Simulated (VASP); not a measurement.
# A VASP study of SrTiO3 (Tausonite) (PBEsol): structure first, properties next, part 3 of 3

Aim: relax SrTiO3 (Tausonite) with PBEsol, compute its properties on that cell and hold them against experiment. Left out of this account: 1 further run (relaxation: it shows nothing beyond the runs told). The start is a cell from a database of measured crystal structures.

VASP 6.6.1, plane waves and PAW; the level of theory is named at each step.

So far, gap on the k-mesh (eV): step 2 (full relaxation (PBEsol)) 1.81; step 17 (response to an electric field (PBEsol)) 1.83; step 18 (optical spectrum (PBEsol)) 1.85; step 19 (core-level energies (PBEsol)) 1.81; step 21 (starting orbitals for the hybrid) 1.79.

### 22. Band structure (HSE06)

This step: HSE06; plane waves and PAW (Sr_sv, Ti_sv, O) (VASP 6.6.1).

HSE06 mixes in a quarter of exact exchange at short range, at far higher cost; in semiconductors this cures much of the gap error, while metals seldom gain.

Input file INCAR:

```
SYSTEM = SrTiO3
PREC = Accurate
ENCUT = 520
EDIFF = 1E-06
NELM = 100
ISMEAR = 0
SIGMA = 0.05
LREAL = .FALSE.
ALGO = Normal
LHFCALC = .TRUE.
AEXX = 0.25
GGA = PE
HFSCREEN = 0.2
LASPH = .TRUE.
NBANDS = 26
PRECFOCK = Fast
LORBIT = 11
LWAVE = .FALSE.
LCHARG = .FALSE.
KPAR = 4
```

Input file POSCAR:

```
SrTiO3
1.0
    3.8959389830      0.0000000000      0.0000000000
    0.0000000000      3.8959389830      0.0000000000
    0.0000000000      0.0000000000      3.8959389830
Sr Ti O
1 1 3
Direct
    0.5000000000      0.5000000000      0.5000000000
    0.0000000000      0.0000000000      0.0000000000
    0.5000000000      0.0000000000      0.0000000000
    0.0000000000      0.5000000000      0.0000000000
    0.0000000000      0.0000000000      0.5000000000
```

Input file KPOINTS:

```
Automatic mesh
0
Gamma
4 4 4
0 0 0
```

Input file KPOINTS_OPT:

```
Line mode
6
Line-mode
Reciprocal
  0.00000000   0.00000000   0.00000000 GAMMA
  0.00000000   0.50000000   0.00000000 X

  0.00000000   0.50000000   0.00000000 X
  0.50000000   0.50000000   0.00000000 M

  0.50000000   0.50000000   0.00000000 M
  0.00000000   0.00000000   0.00000000 GAMMA

  0.00000000   0.00000000   0.00000000 GAMMA
  0.50000000   0.50000000   0.50000000 R

  0.50000000   0.50000000   0.50000000 R
  0.00000000   0.50000000   0.00000000 X

  0.50000000   0.50000000   0.00000000 M
  0.50000000   0.50000000   0.50000000 R
```

PAW data sets: Sr_sv, Ti_sv and O (PBE family, release 64).

The run starts from files that an earlier step left in the folder.

Started as:

```
> mpirun -np 4 vasp_std
```

Wall time 21 min (4 MPI ranks of AMD EPYC 7R43, shared host); peak memory 1.1 GiB; 85 min of CPU time.

This step gave:

| Item | Value |
| --- | --- |
| SCF cycles | 12 |
| free energy (TOTEN) | -48.71 eV |
| Fermi energy | 3.463 eV |
| least gap on mesh and path | 3.329 eV |
| least direct gap on mesh and path | 3.707 eV |

Electronic bands along the path, in eV, zero at the valence-band top; v1 is the highest filled band, c1 the lowest empty one:

| point | v4 | v3 | v2 | v1 | c1 | c2 | c3 | c4 |
| --- | --- | --- | --- | --- | --- | --- | --- | --- |
| Γ | -1.27 | -0.38 | -0.38 | -0.38 | 3.33 | 3.33 | 3.33 | 5.78 |
| 0.40 of the way | -1.59 | -1.43 | -0.58 | -0.58 | 3.39 | 4.14 | 4.14 | 5.79 |
| X | -2.53 | -2.11 | -0.80 | -0.80 | 3.52 | 5.48 | 5.48 | 5.81 |
| 0.40 of the way | -2.14 | -1.45 | -1.27 | -0.96 | 4.26 | 5.48 | 5.57 | 6.46 |
| M | -1.96 | -1.71 | -1.71 | -0.09 | 5.49 | 5.49 | 6.06 | 6.88 |
| 0.40 of the way | -1.94 | -1.58 | -1.38 | -0.63 | 4.77 | 4.90 | 5.29 | 6.63 |
| Γ | -1.27 | -0.38 | -0.38 | -0.38 | 3.33 | 3.33 | 3.33 | 5.78 |
| 0.60 of the way | -3.54 | -0.83 | -0.83 | -0.48 | 5.41 | 5.45 | 5.45 | 8.82 |
| R | -4.07 | 0.00 | 0.00 | 0.00 | 6.30 | 6.30 | 6.30 | 8.70 |
| 0.40 of the way | -3.44 | -0.78 | -0.62 | -0.34 | 5.51 | 5.87 | 5.90 | 8.75 |
| X | -2.53 | -2.11 | -0.80 | -0.80 | 3.52 | 5.48 | 5.48 | 5.81 |
| jump to M | -1.96 | -1.71 | -1.71 | -0.09 | 5.49 | 5.49 | 6.06 | 6.88 |
| 0.60 of the way | -3.83 | -0.49 | -0.49 | -0.03 | 5.96 | 5.96 | 6.22 | 8.76 |
| R | -4.07 | 0.00 | 0.00 | 0.00 | 6.30 | 6.30 | 6.30 | 8.70 |

Of the projections kept (Sr, Ti, O), the largest for each band there; the rest of the weight can lie on other orbitals:

| point | v4 | v3 | v2 | v1 | c1 | c2 | c3 | c4 |
| --- | --- | --- | --- | --- | --- | --- | --- | --- |
| Γ | O 1.00 | O 0.95 | O 0.95 | O 0.95 | Ti 0.97 | Ti 0.97 | Ti 0.97 | Ti 0.95 |
| X | O 0.77 | O 0.93 | O 0.94 | O 0.94 | Ti 1.00 | Ti 0.83 | Ti 0.83 | Ti 0.95 |
| M | O 0.84 | O 0.93 | O 0.93 | O 0.98 | Ti 0.84 | Ti 0.84 | Ti 0.88 | Ti 0.88 |
| Γ | O 1.00 | O 0.95 | O 0.95 | O 0.95 | Ti 0.97 | Ti 0.97 | Ti 0.97 | Ti 0.95 |
| R | O 0.69 | O 1.00 | O 1.00 | O 1.00 | Ti 0.86 | Ti 0.86 | Ti 0.86 | Sr 0.85 |
| X | O 0.77 | O 0.93 | O 0.94 | O 0.94 | Ti 1.00 | Ti 0.83 | Ti 0.83 | Ti 0.95 |

The gap moves by +1.52 eV against PBEsol, which ran on another mesh.

On this path the gap is indirect, 3.33 eV, with the valence top at R and the conduction bottom at Γ. The least direct gap is 3.71 eV.

### 23. Band structure (TB-mBJ)

This step: TB-mBJ; plane waves and PAW (Sr_sv, Ti_sv, O) (VASP 6.6.1).

Levels along the symmetry lines show where the bands peak and cross; KPOINTS_OPT computes them in the converged potential. TB-mBJ is a local potential fitted to gaps: it costs far less than a hybrid but gives no energy.

Input file INCAR:

```
SYSTEM = SrTiO3
PREC = Accurate
ENCUT = 520
EDIFF = 1E-06
NELM = 150
ISMEAR = 0
SIGMA = 0.05
LREAL = .FALSE.
ALGO = Normal
METAGGA = MBJ
LASPH = .TRUE.
NBANDS = 35
LORBIT = 11
LWAVE = .FALSE.
LCHARG = .FALSE.
KPAR = 4
```

POSCAR is that of step 22.

Input file KPOINTS:

```
Automatic mesh
0
Gamma
6 6 6
0 0 0
```

KPOINTS_OPT, as its differences from that of step 22:

```diff
@@ -1,3 +1,3 @@
 Line mode
-6
+16
 Line-mode
```

Started as:

```
> mpirun -np 4 vasp_std
```

The job ended after 93 s (4 MPI ranks; peak memory 0.78 GiB).

This functional is a potential without an energy, so its energies, forces and stress mean nothing and are not read.

This step gave:

| Property | Result |
| --- | --- |
| SCF cycles | 47 |
| bands | 35 |
| irreducible k-points | 20 |
| Fermi energy | 5.128 eV |
| least gap on mesh and path | 2.843 eV |
| least direct gap on mesh and path | 3.261 eV |

The electronic bands at the labelled points (eV, zero at the valence-band top; v1 is the highest filled band, c1 the lowest empty one):

| point | v4 | v3 | v2 | v1 | c1 | c2 | c3 | c4 |
| --- | --- | --- | --- | --- | --- | --- | --- | --- |
| Γ | -1.11 | -0.42 | -0.42 | -0.42 | 2.84 | 2.84 | 2.84 | 4.31 |
| 0.47 of the way | -1.47 | -1.40 | -0.61 | -0.61 | 2.90 | 3.63 | 3.63 | 4.32 |
| X | -2.08 | -1.71 | -0.76 | -0.76 | 2.98 | 4.32 | 4.49 | 4.49 |
| 0.47 of the way | -1.71 | -1.36 | -1.22 | -0.64 | 3.70 | 4.50 | 4.67 | 5.09 |
| M | -1.69 | -1.45 | -1.45 | -0.08 | 4.50 | 4.50 | 5.04 | 5.41 |
| 0.53 of the way | -1.52 | -1.25 | -0.95 | -0.74 | 3.61 | 3.72 | 4.03 | 4.95 |
| Γ | -1.11 | -0.42 | -0.42 | -0.42 | 2.84 | 2.84 | 2.84 | 4.31 |
| 0.47 of the way | -2.39 | -0.91 | -0.91 | -0.64 | 4.05 | 4.10 | 4.10 | 6.40 |
| R | -3.42 | 0.00 | 0.00 | 0.00 | 5.19 | 5.19 | 5.19 | 7.96 |
| 0.47 of the way | -2.65 | -0.81 | -0.64 | -0.40 | 4.36 | 4.78 | 4.80 | 6.79 |
| X | -2.08 | -1.71 | -0.76 | -0.76 | 2.98 | 4.32 | 4.49 | 4.49 |
| jump to M | -1.69 | -1.45 | -1.45 | -0.08 | 4.50 | 4.50 | 5.04 | 5.41 |
| 0.53 of the way | -3.13 | -0.53 | -0.53 | -0.04 | 4.84 | 4.84 | 5.12 | 7.23 |
| R | -3.42 | 0.00 | 0.00 | 0.00 | 5.19 | 5.19 | 5.19 | 7.96 |

Of the projections kept (Sr, Ti, O), the largest for each band there; the rest of the weight can lie on other orbitals:

| point | v4 | v3 | v2 | v1 | c1 | c2 | c3 | c4 |
| --- | --- | --- | --- | --- | --- | --- | --- | --- |
| Γ | O 1.00 | O 0.96 | O 0.96 | O 0.96 | Ti 0.98 | Ti 0.98 | Ti 0.98 | Ti 0.96 |
| X | O 0.80 | O 0.94 | O 0.94 | O 0.94 | Ti 1.00 | Ti 0.96 | Ti 0.84 | Ti 0.84 |
| M | O 0.86 | O 0.95 | O 0.95 | O 0.98 | Ti 0.85 | Ti 0.85 | Ti 0.88 | Ti 0.88 |
| Γ | O 1.00 | O 0.96 | O 0.96 | O 0.96 | Ti 0.98 | Ti 0.98 | Ti 0.98 | Ti 0.96 |
| R | O 0.74 | O 1.00 | O 1.00 | O 1.00 | Ti 0.87 | Ti 0.87 | Ti 0.87 | Sr 0.90 |
| X | O 0.80 | O 0.94 | O 0.94 | O 0.94 | Ti 1.00 | Ti 0.96 | Ti 0.84 | Ti 0.84 |

The gap moves by +1.03 eV against PBEsol.

### 24. What came out

```
relaxed volume                                             : 11.83 Å³/atom
relaxed conventional cell a, b, c                          : 3.896, 3.896, 3.896 Å
space group after relaxing, within 0.02 Å                  : Pm-3m (No. 221)
band gap                                                   : 1.81 eV, indirect (least direct gap of that run 2.17 eV)
gap among the points of the DOS mesh alone, an upper bound : 1.85 eV
highest zone-centre mode                                   : 533 cm⁻¹
imaginary zone-centre modes                                : 3, down to 59i cm⁻¹
bulk modulus from the fit                                  : 185 GPa
volume from the fit                                        : 11.8 Å³/atom
bulk modulus (Hill)                                        : 184 GPa
shear modulus (Hill)                                       : 117 GPa
Debye temperature from the elastic constants               : 691 K
electronic dielectric constant, mean                       : 6.35
strongest peak of ε2, mean over directions                 : 4.31 eV
ε1 at zero frequency, no local fields, mean                : 6.46
shallowest level of the frozen cores                       : Sr1 3d, 119.7 eV deep
band gap (PBEsol + SOC)                                    : 1.79 eV, indirect (least direct gap of that run 2.13 eV)
band gap (HSE06)                                           : 3.33 eV, indirect (least direct gap of that run 3.71 eV)
band gap (TB-mBJ)                                          : 2.84 eV, indirect (least direct gap of that run 3.26 eV)
```

With PBEsol, SrTiO3 (Tausonite) relaxes to 11.83 Å³/atom in space group Pm-3m (held by the symmetry of the run), has an indirect gap of 1.81 eV (3.33 eV with HSE06) and has a bulk modulus of 185 GPa. Against the listed cell the volume lies -0.7 %. Response to an electric field (PBEsol): Mean Born effective charge: Sr1 2.55, Ti2 7.35, O3 -3.30 e. Band structure (PBEsol + SOC): The path shows an indirect gap of 1.79 eV (valence top at R, conduction bottom at Γ). The least direct gap is 2.13 eV. Band structure (HSE06): On this path the gap is indirect, 3.33 eV, with the valence top at R and the conduction bottom at Γ. The least direct gap is 3.71 eV. Band structure (TB-mBJ): On this path the gap is indirect, 2.84 eV, with the valence top at R and the conduction bottom at Γ. The least direct gap is 3.26 eV. The other levels ran on the cell relaxed with PBEsol, and without spin-orbit coupling unless named. Measured elastic constants soften with temperature, which the static lattice leaves out. Semilocal functionals usually underestimate gaps. Imaginary modes at Γ mean that the cell would distort to a lower symmetry. No search among competing phases was made, and a listed structure need not be the one stable at ambient conditions. All values are for a static lattice at zero temperature.

Comparison with the measured values:

```
                  quantity  measured          PBEsol
    lattice constant a (Å)     3.905  3.896 (-0.2 %)
elastic constant C11 (GPa)       322    348 (+8.0 %)
elastic constant C12 (GPa)       104    102 (-1.6 %)
elastic constant C44 (GPa)       125    114 (-9.1 %)
```

Measured values from arxiv:2405.19788 (2024) and arxiv:2303.03473 (2023).

**Verdict.** The lattice constant a is off by -0.2 %: good agreement. The elastic constant C11 is off by +8.0 %: fair agreement. The elastic constant C12 is off by -1.6 %: good agreement. The elastic constant C44 is off by -9.1 %: fair agreement. The grades are ours: good and fair within 0.7 and 1.5 % for the lattice constant a. Zero-point motion and thermal expansion (measured at up to 300 K) are not in the computed lattice constants.

[Lines on the potential files, build, host, timing and source positions are cut from VASP's logs without a mark.]

[Logs are printed without paths, hosts, clocks, repeated set-up lines and the standing remarks that a program may print on its own settings, such as how far it seeks lower states.]

[Hosts, paths, dates, database ids (printed as entryN), source tags and the programs' standing remarks are cut or masked in the printed files.]

[A measured line is paired with the nearest computed mode of its activity, which favours agreement.]

[In band tables of VASP the shares of atoms and orbitals are scaled to a sum of 1 inside the atoms' spheres.]
